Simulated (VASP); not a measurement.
# HfZrS4 (P2/m) in VASP: single point with PBEsol

Aim: the single point of HfZrS4 with PBEsol.

All numbers are computed with VASP 6.6.1; they aren't measurements. Logs are shortened: lines on timing, memory, paths and dates and some standing lists are left out, and cuts for length are marked.

### 1 The cell of the first run

Symmetry: P2/m, No. 10, monoclinic system. The conventional cell has a = 5.913 Å, b = 3.610 Å, c = 6.254 Å, α = 90.00°, β = 90.01°, γ = 90.00°. Hf (site symmetry 2/m) has 6 S at 2.53 Å within 3.3 Å. Within 3.4 Å of Zr (site symmetry 2/m) lie 6 S at 2.55 Å. Within 3.3 Å of S (site symmetry m) lie 1 Hf at 2.53 Å and 2 Zr at 2.55 Å. Within 3.3 Å of S (site symmetry m) lie 2 Hf at 2.53 Å and 1 Zr at 2.55 Å.

### 2 Single point, PBEsol

INCAR reads:

```
  ALGO = Normal
  EDIFF = 1E-6
  ENCUT = 500
  GGA = PS
  GGA_COMPAT = F
  ISIF = 2
  ISMEAR = 0
  LASPH = T
  LCHARG = F
  LREAL = F
  LWAVE = F
  NBANDS = 58
  NELM = 120
  PREC = Accurate
  SIGMA = 0.02
```

KPOINTS reads:

```
k-points
0
Gamma
  6 6 6
```

POSCAR reads:

```
HfZrS4
1.0
    0.0000000000     -0.0002851644     -5.9126537110
   -3.6098479507      6.2537368440      0.0003017732
    7.2196959015      0.0000000000      0.0000000000
Hf Zr S
2 2 8
Direct
    0.0000000000      0.5000000000      0.5000000000
    0.0000000000      0.5000000000      0.0000000000
    0.0000000000      0.0000000000      0.5000000000
    0.0000000000      0.0000000000      0.0000000000
    0.2458268950      0.1690508071      0.3345254036
    0.2450303354      0.6643785859      0.3321892930
    0.2458268950      0.1690508071      0.8345254036
    0.2450303354      0.6643785859      0.8321892930
    0.7549696646      0.3356214141      0.1678107070
    0.7541731050      0.8309491929      0.1654745964
    0.7549696646      0.3356214141      0.6678107070
    0.7541731050      0.8309491929      0.6654745964
```

Potentials or basis: VASP PAW PBE potentials, release 64 (Hf_pv, Zr_sv, S).

Started as:

```sh
$ cat potpaw_PBE.64/Hf_pv/POTCAR potpaw_PBE.64/Zr_sv/POTCAR potpaw_PBE.64/S/POTCAR > POTCAR
$ mpirun -np 1 vasp_std > vasp.out
```

OUTCAR:

```text
EDIFF = 1E-6
   ENCUT = 500
   GGA = PS
   ISIF = 2
   ISMEAR = 0
   LASPH = T
   LREAL = F
   NELM = 120
   PREC = Accurate

 ion  position               nearest neighbor table
   1  0.000  0.500  0.500-   5 2.53  12 2.53  11 2.53   6 2.53   8 2.53   9 2.53   2 3.61   2 3.61
                             3 3.61   3 3.61   4 3.61   4 3.61
   2  0.000  0.500  0.000-   7 2.53  10 2.53   9 2.53   8 2.53   6 2.53  11 2.53   1 3.61   1 3.61
                             4 3.61   4 3.61   3 3.61   3 3.61
   3  0.000  0.000  0.500-   5 2.55  12 2.55  10 2.55   7 2.55  11 2.55   6 2.55   4 3.61   4 3.61
                             1 3.61   1 3.61   2 3.61   2 3.61
   4  0.000  0.000  0.000-   7 2.55  10 2.55   5 2.55  12 2.55   8 2.55   9 2.55   3 3.61   3 3.61
                             2 3.61   2 3.61   1 3.61   1 3.61
   5  0.246  0.169  0.335-   1 2.53   3 2.55   4 2.55
   6  0.245  0.664  0.332-   1 2.53   2 2.53   3 2.55
   7  0.246  0.169  0.835-   2 2.53   4 2.55   3 2.55
   8  0.245  0.664  0.832-   2 2.53   1 2.53   4 2.55
   9  0.755  0.336  0.168-   2 2.53   1 2.53   4 2.55
  10  0.754  0.831  0.165-   2 2.53   4 2.55   3 2.55
  11  0.755  0.336  0.668-   1 2.53   2 2.53   3 2.55
  12  0.754  0.831  0.665-   1 2.53   3 2.55   4 2.55

  LATTYP: Found a base centered monoclinic cell.
 ALAT       =    12.5074737026
 B/A-ratio  =     0.5772305482
 C/A-ratio  =     0.4727296542
 COS(beta)  =    -0.0000964844

  Lattice vectors:

 A1 = (  -3.6098479507,   6.2537368440,   0.0003017732)
 A2 = (   3.6098479508,   6.2537368440,   0.0003017732)
 A3 = (   0.0000000000,  -0.0002851644,  -5.9126537110)

Analysis of symmetry for initial positions (statically):
=====================================================================
 Subroutine PRICEL returns following result:

  LATTYP: Found a simple monoclinic cell.
 ALAT       =     5.9126537179
 B/A-ratio  =     0.6105292349
 C/A-ratio  =     1.0576869794
 COS(beta)  =    -0.0000964844

  Lattice vectors:

 A1 = (   0.0000000000,  -0.0002851644,  -5.9126537110)
 A2 = (  -3.6098479507,   0.0000000000,   0.0000000000)
 A3 = (   0.0000000000,   6.2537368440,   0.0003017732)

   2 primitive cells build up your supercell.

 Routine SETGRP: Setting up the symmetry group for a
 base centered monoclinic supercell.

 Subroutine GETGRP returns: Found  4 space group operations
 (whereof  4 operations were pure point group operations)
 out of a pool of  4 trial point group operations.

The static configuration has the point symmetry C_2h.

Analysis of symmetry for dynamics (positions and initial velocities):
=====================================================================
 Subroutine PRICEL returns following result:

  LATTYP: Found a simple monoclinic cell.
 ALAT       =     5.9126537179
 B/A-ratio  =     0.6105292349
 C/A-ratio  =     1.0576869794
 COS(beta)  =    -0.0000964844

  Lattice vectors:

 A1 = (   0.0000000000,  -0.0002851644,  -5.9126537110)
 A2 = (  -3.6098479507,   0.0000000000,   0.0000000000)
 A3 = (   0.0000000000,   6.2537368440,   0.0003017732)

   2 primitive cells build up your supercell.

 Routine SETGRP: Setting up the symmetry group for a
 base centered monoclinic supercell.

 Subroutine GETGRP returns: Found  4 space group operations
 (whereof  4 operations were pure point group operations)
 out of a pool of  4 trial point group operations.

The dynamic configuration has the point symmetry C_2h.

 Subroutine INISYM returns: Found  4 space group operations
 (whereof  4 operations are pure point group operations),
 and found     2 'primitive' translations

----------------------------------------------------------------------------------------

                                     Primitive cell

  volume of cell :     133.4784

  direct lattice vectors                    reciprocal lattice vectors
     0.000000000 -0.000285164 -5.912653711     0.000000000  0.000008161 -0.169128796
    -3.609847951  0.000000000  0.000000000    -0.277019978  0.000000000 -0.000000000
     0.000000000  6.253736844  0.000301773     0.000000000  0.159904394 -0.000007712

  length of vectors
     5.912653718  3.609847951  6.253736851     0.169128796  0.277019978  0.159904395

  position of ions in fractional coordinates (direct lattice)
     0.000000000  0.500000000  0.500000000
     0.000000000  0.000000000  0.000000000
     0.245826895  0.500000000  0.169050807
     0.245030335  1.000000000  0.664378586
     0.754969665  0.000000000  0.335621414
     0.754173105  0.500000000  0.830949193

  ion indices of the primitive-cell ions
   primitive index   ion index
                 1           1
                 2           3
                 3           5
                 4           6
                 5          11
                 6          12

----------------------------------------------------------------------------------------

 KPOINTS: k-points

Automatic generation of k-mesh.
 Grid dimensions read from file:
 generate k-points for:    6    6    6

 Generating k-lattice:

  Cartesian coordinates                     Fractional coordinates (reciprocal lattice)
     0.000000000  0.000001360 -0.028188133     0.166666667 -0.000000000  0.000000000
     0.000000000  0.026650732 -0.000001285    -0.000000000  0.166666667  0.000000000
     0.023084998  0.013325366 -0.000000643     0.000000000  0.000000000  0.166666667

  Length of vectors
     0.028188133  0.026650732  0.026654878

  Shift w.r.t. Gamma in fractional coordinates (k-lattice)
     0.000000000  0.000000000  0.000000000

 Subroutine IBZKPT returns following result:
 ===========================================

 Found     68 irreducible k-points:

 Following reciprocal coordinates:
            Coordinates               Weight
  0.000000  0.000000  0.000000      1.000000
  0.166667 -0.000000  0.000000      2.000000
  0.333333 -0.000000  0.000000      2.000000
  0.500000 -0.000000  0.000000      1.000000
 -0.000000  0.166667  0.000000      2.000000
  0.166667  0.166667  0.000000      2.000000
[... 16 lines left out ...]
  0.333333  0.000000  0.166667      4.000000
  0.500000  0.000000  0.166667      4.000000
 [... further k-points ...]
   k-points           NKPTS =     68   k-points in BZ     NKDIM =     68   number of bands    NBANDS=     58
   number of dos      NEDOS =    301   number of ions     NIONS =     12
   total plane-waves  NPLWV = 139968
   dimension x,y,z NGX =    48 NGY =   54 NGZ =   54
   dimension x,y,z NGXF=    96 NGYF=  108 NGZF=  108
   ions per type =               2   2   8
   NGX,Y,Z   is equivalent  to a cutoff of  13.50, 12.43, 12.43 a.u.
   NGXF,Y,Z  is equivalent  to a cutoff of  26.99, 24.86, 24.87 a.u.
 SYSTEM =  unknown system
   PREC   = accura    normal or accurate (medium, high low for compatibility)
   ISTART =      0    job   : 0-new  1-cont  2-samecut
   ICHARG =      2    charge: 1-file 2-atom 10-const
   ISPIN  =      1    spin polarized calculation?
   LNONCOLLINEAR =      F non collinear calculations
   LSORBIT =      F    spin-orbit coupling
   LASPH  =      T    aspherical Exc in radial PAW
   ENCUT  =  500.0 eV  36.75 Ry    6.06 a.u.  10.78 13.17 13.16*2*pi/ulx,y,z
   NELM   =    120;   NELMIN=  2; NELMDL= -5     # of ELM steps
   EDIFF  = 0.1E-05   stopping-criterion for ELM
   LREAL  =      F    real-space projection
   EDIFFG = 0.1E-04   stopping-criterion for IOM
   NSW    =      0    number of steps for IOM
   IBRION =     -1    ionic relax: 0-MD 1-quasi-New 2-CG
   NFREE  =      0    steps in history (QN), initial steepest desc. (CG)
   ISIF   =      2    stress and relaxation
   ISYM   =      2    0-nonsym 1-usesym 2-fastsym
   POTIM  = 0.5000    time-step for ionic-motion
   TEBEG  =    0.0;   TEEND  =   0.0 temperature during run
   PSTRESS=    0.0 pullay stress
   NELECT =      92.0000    total number of electrons
   NUPDOWN=      -1.0000    fix difference up-down
   EMIN   =  10.00;   EMAX   =-10.00  energy-range for DOS
   EFERMI =   0.00;   METHOD = LEGACY
   ISMEAR =     0;   SIGMA  =   0.02  broadening in eV -4-tet -1-fermi 0-gaus
   EFERMI_NEDOS =   21; number of points for ismear=-14 and -15
   IALGO  =     38    algorithm
   IMIX   =      4    mixing-type and parameters
     AMIX     =   0.40;   BMIX     =  1.00
     AMIX_MAG =   1.60;   BMIX_MAG =  1.00
  volume/ion in A,a.u.               =      22.25       150.13
  Fermi-wavevector in a.u.,A,eV,Ry     =   1.147776  2.168982 17.924174  1.317390
  Thomas-Fermi vector in A             =   2.284454
   LORBIT       =      0    0 simple, 1 ext, 2 COOP (PROOUT), +10 PAW based schemes
   GGA     = PS    functional components
   LHFCALC =     F    Hartree Fock is set to
   AEXX    =    0.0000 exact exchange contribution
   IVDW    =     0    specifies the selected vdW correction
   LEPSILON=     F    determine dielectric tensor
   LRPA    =     F    only Hartree local field effects (RPA)
 non-spin polarized calculation
 Gauss-broadening in eV      SIGMA  =   0.02
  energy-cutoff  :      500.00
  volume of cell :      266.96
 maximum number of plane-waves:      6798
 NGX is ok and might be reduce to    48
   NGX = 21   NGY = 27   NGZ = 27

 number of electron      92.0000003 magnetization

 Free energy of the ion-electron system (eV)
  ---------------------------------------------------
  ext. energy  EPLUGINS =         0.00000000
  ---------------------------------------------------
  free energy    TOTEN  =       -93.24372624 eV

  energy without entropy =      -93.24372624  energy(sigma->0) =      -93.24372624

 E-fermi :   4.2221     XC(G=0):  -9.8532

 val. band max:        3.9938780376   @ k =   0.0000   0.0000   0.1667
 cond. band min:       4.8126331070   @ k =   0.5000  -0.0000   0.0000
 fundamental gap:      0.8187550694
 Fermi energy:         4.2220643620

 k-point     1 :       0.0000    0.0000    0.0000
  band No.  band energies     occupation
      1     -44.8029      2.00000
      2     -44.7908      2.00000
      3     -26.6637      2.00000
      4     -26.6044      2.00000
      5     -26.5867      2.00000
      6     -26.5832      2.00000
[... 50 lines left out ...]
     57       8.0001      0.00000
     58       8.1031      0.00000

 k-point     2 :       0.1667   -0.0000    0.0000
  band No.  band energies     occupation
      1     -44.8029      2.00000
      2     -44.7908      2.00000
      3     -26.6637      2.00000
      4     -26.6044      2.00000
      5     -26.5868      2.00000
      6     -26.5831      2.00000
[... 50 lines left out ...]
     57       8.0174      0.00000
     58       8.1068      0.00000

 k-point     3 :       0.3333   -0.0000    0.0000
  band No.  band energies     occupation
      1     -44.8029      2.00000
      2     -44.7908      2.00000
      3     -26.6636      2.00000
      4     -26.6044      2.00000
      5     -26.5868      2.00000
      6     -26.5831      2.00000
[... 1216 lines left out ...]
      3     -26.6539      2.00000
      4     -26.6025      2.00000
      5     -26.5857      2.00000
      6     -26.5841      2.00000
[... 50 lines left out ...]
     57       7.9441      0.00000
     58       7.9779      0.00000

 k-point    24 :       0.5000    0.0000    0.1667
  band No.  band energies     occupation
      1     -44.8021      2.00000
      2     -44.7916      2.00000
      3     -26.6539      2.00000
      4     -26.6025      2.00000
      5     -26.5858      2.00000
      6     -26.5841      2.00000
[... 50 lines left out ...]
     57       7.9449      0.00000
     58       7.9740      0.00000

 [... further k-points ...]
[... 5 lines left out ...]
  --------------------------------------------------------------------------------------
  -------------------------------------------------------------------------------------
  Total       -0.3886806     -0.3897889     -0.2575652     -0.0000000     -0.0017214     -0.0000000
  in kB       -2.3327193     -2.3393711     -1.5458128     -0.0000000     -0.0103314     -0.0000000
  external PRESSURE =      -2.0726344 kB  Pullay stress =       0.0000000 kB

 VOLUME and BASIS-vectors are now :
 -----------------------------------------------------------------------------
  energy-cutoff  :      500.00
  volume of cell :      266.96
      direct lattice vectors                 reciprocal lattice vectors
     0.000000000 -0.000285164 -5.912653711     0.000000000  0.000008161 -0.169128796
    -3.609847951  6.253736844  0.000301773     0.000000000  0.159904394 -0.000007712
     7.219695901  0.000000000  0.000000000     0.138509989  0.079952197 -0.000003856

 POSITION                                       TOTAL-FORCE (eV/Angst)
 -----------------------------------------------------------------------------------
      1.80492      3.12687      0.00015         0.000000     -0.000000      0.000000
     -1.80492      3.12687      0.00015         0.000000     -0.000000      0.000000
      3.60985      0.00000      0.00000        -0.000000     -0.000000     -0.000000
      0.00000      0.00000      0.00000        -0.000000     -0.000000      0.000000
      1.80492      1.05713     -1.45344         0.000000      0.039771      0.007399
      0.00000      4.15478     -1.44858        -0.000000     -0.039403      0.028789
      5.41477      1.05713     -1.45344         0.000000      0.039771      0.007399
      3.60985      4.15478     -1.44858        -0.000000     -0.039403      0.028789
     -0.00000      2.09867     -4.46377         0.000000      0.039403     -0.028789
     -1.80492      5.19632     -4.45891        -0.000000     -0.039771     -0.007399
      3.60985      2.09867     -4.46377         0.000000      0.039403     -0.028789
      1.80492      5.19632     -4.45891        -0.000000     -0.039771     -0.007399
 -----------------------------------------------------------------------------------
    total drift:                               -0.000000     -0.000000     -0.000000

  FREE ENERGIE OF THE ION-ELECTRON SYSTEM (eV)
  ---------------------------------------------------
  free  energy   TOTEN  =       -93.2437262350 eV

  energy  without entropy=      -93.2437262350  energy(sigma->0) =      -93.24372624
```

Wall time 19 min (1 thread of Intel Xeon Platinum 8488C (Sapphire Rapids), shared host); peak memory 0.91 GiB.

Results:

```yaml
Free_energy: -93.2437 eV
Pressure: -0.2 GPa
Largest_force: 0.049 eV/Å
Band_gap_on_the_k_mesh: 0.82 eV
```

Forces on the atoms (eV/Å):
```
Hf   0.000  0.000  0.000
Hf   0.000  0.000  0.000
Zr   0.000  0.000  0.000
Zr   0.000  0.000  0.000
S    0.000  0.040  0.007
S    0.000 -0.039  0.029
S    0.000  0.040  0.007
S    0.000 -0.039  0.029
S    0.000  0.039 -0.029
S    0.000 -0.040 -0.007
S    0.000  0.039 -0.029
S    0.000 -0.040 -0.007
```

Stress tensor (GPa, compression positive):
```
-0.23  0.00  0.00
 0.00 -0.23  0.00
 0.00  0.00 -0.15
```

Caveat: the PAW data sets were made with another functional, which shifts forces and pressure a little; spin-orbit coupling is left out, which moves the levels of the heavy elements; this functional lacks dispersion, which binds layers or chains, so the pressure and a relaxed spacing across them are unreliable. A k mesh can miss the band edges.
